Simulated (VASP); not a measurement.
## NaOs: pressure against volume scale, fitted and tested on a withheld row

System: NaOs, 1 Os and 1 Na in the cell, space group Amm2. It takes the structure of a Materials Project entry for NaPt (space group 187 there), with some of its atoms replaced by other elements, volume scaled by an estimate. From the study “A VASP study of NaOs (PBE): structure first, properties next”.

Method: PBE; plane waves and PAW (Os, Na_pv); invented cell (VASP 6.6.1). Settings shared by all rows: PAW datasets (Os, Na_pv), PAW release PBE 64, 5×11×11 k-mesh, ENCUT 400 eV, ISMEAR 1, SIGMA 0.2 eV. The k-sampling is coarse for a metal, so the Fermi level, pressures and the shape of the cell carry errors. With an odd electron count and no spin the cell is a metal by construction. All values are for a static lattice at zero temperature.

Computed values, one withheld:

```csv
volume scale,pressure (GPa)
0.94,10.06
0.96,6.32
0.98,3.00
1,0.02
1.02,-2.61
1.04,?
1.06,-7.04
```

**Question.** What pressure should the row at volume scale = 1.04 hold? Fit a suitable law to the other rows.

**Law.** The bulk modulus is B = −dP/d ln V, and it changes with volume, so the pressure is fitted as a parabola in u = ln(V/1). In symbols, P = c0 + c1 u + c2 u², with pressure in GPa.

**Fit.** Least squares on 6 rows gives c0 = 0.02206, c1 = -140.893 and c2 = 340.704.

```csv
volume scale,u,computed,fit,computed − fit
0.94,-0.061875,10.06,10.044,0.016
0.96,-0.040822,6.32,6.341,-0.021
0.98,-0.020203,3.00,3.008,-0.008
1,0,0.02,0.022,-0.002
1.02,0.019803,-2.61,-2.634,0.024
1.06,0.058269,-7.04,-7.031,-0.009
```

At V = 1, where u = 0, the slope gives B = −dP/d ln V = 141 GPa. The fit crosses zero pressure at u = 1.6e-4, V = 1.

Shape and fractional positions are held, so this modulus can lie above that of a cell free to relax.

**Prediction.** At volume scale = 1.04, u = 0.039221, so the law predicts -4.980 GPa. The computed value is -4.96 GPa, 0.020 above the prediction (0.4 % of it). The row lies between fitted rows, so this is an interpolation. The miss is 1.3 times the rms residual of the fit, 0.016.

Wall times in the study that this comes from, which may hold more runs than are used here (VASP, SCF, PBE, NaOs, 2 atoms, k-mesh 5×11×11, cutoff 400 eV): 7 runs, 13 to 14 s each, on 1 MPI rank of Intel Xeon Platinum 8259CL at 2.50GHz (Skylake/Cascade Lake), shared host.

[Lines on the potential files, build, host, timing and source positions are cut from VASP's logs without a mark.]

[Logs are printed without paths, hosts, clocks, repeated set-up lines and the standing remarks that a program may print on its own settings, such as how far it seeks lower states.]

[Hosts, paths, dates, database ids (printed as entryN), source tags and the programs' standing remarks are cut or masked in the printed files.]

[A measured line is paired with the nearest computed mode of its activity, which favours agreement.]

[In band tables of VASP the shares of atoms and orbitals are scaled to a sum of 1 inside the atoms' spheres.]
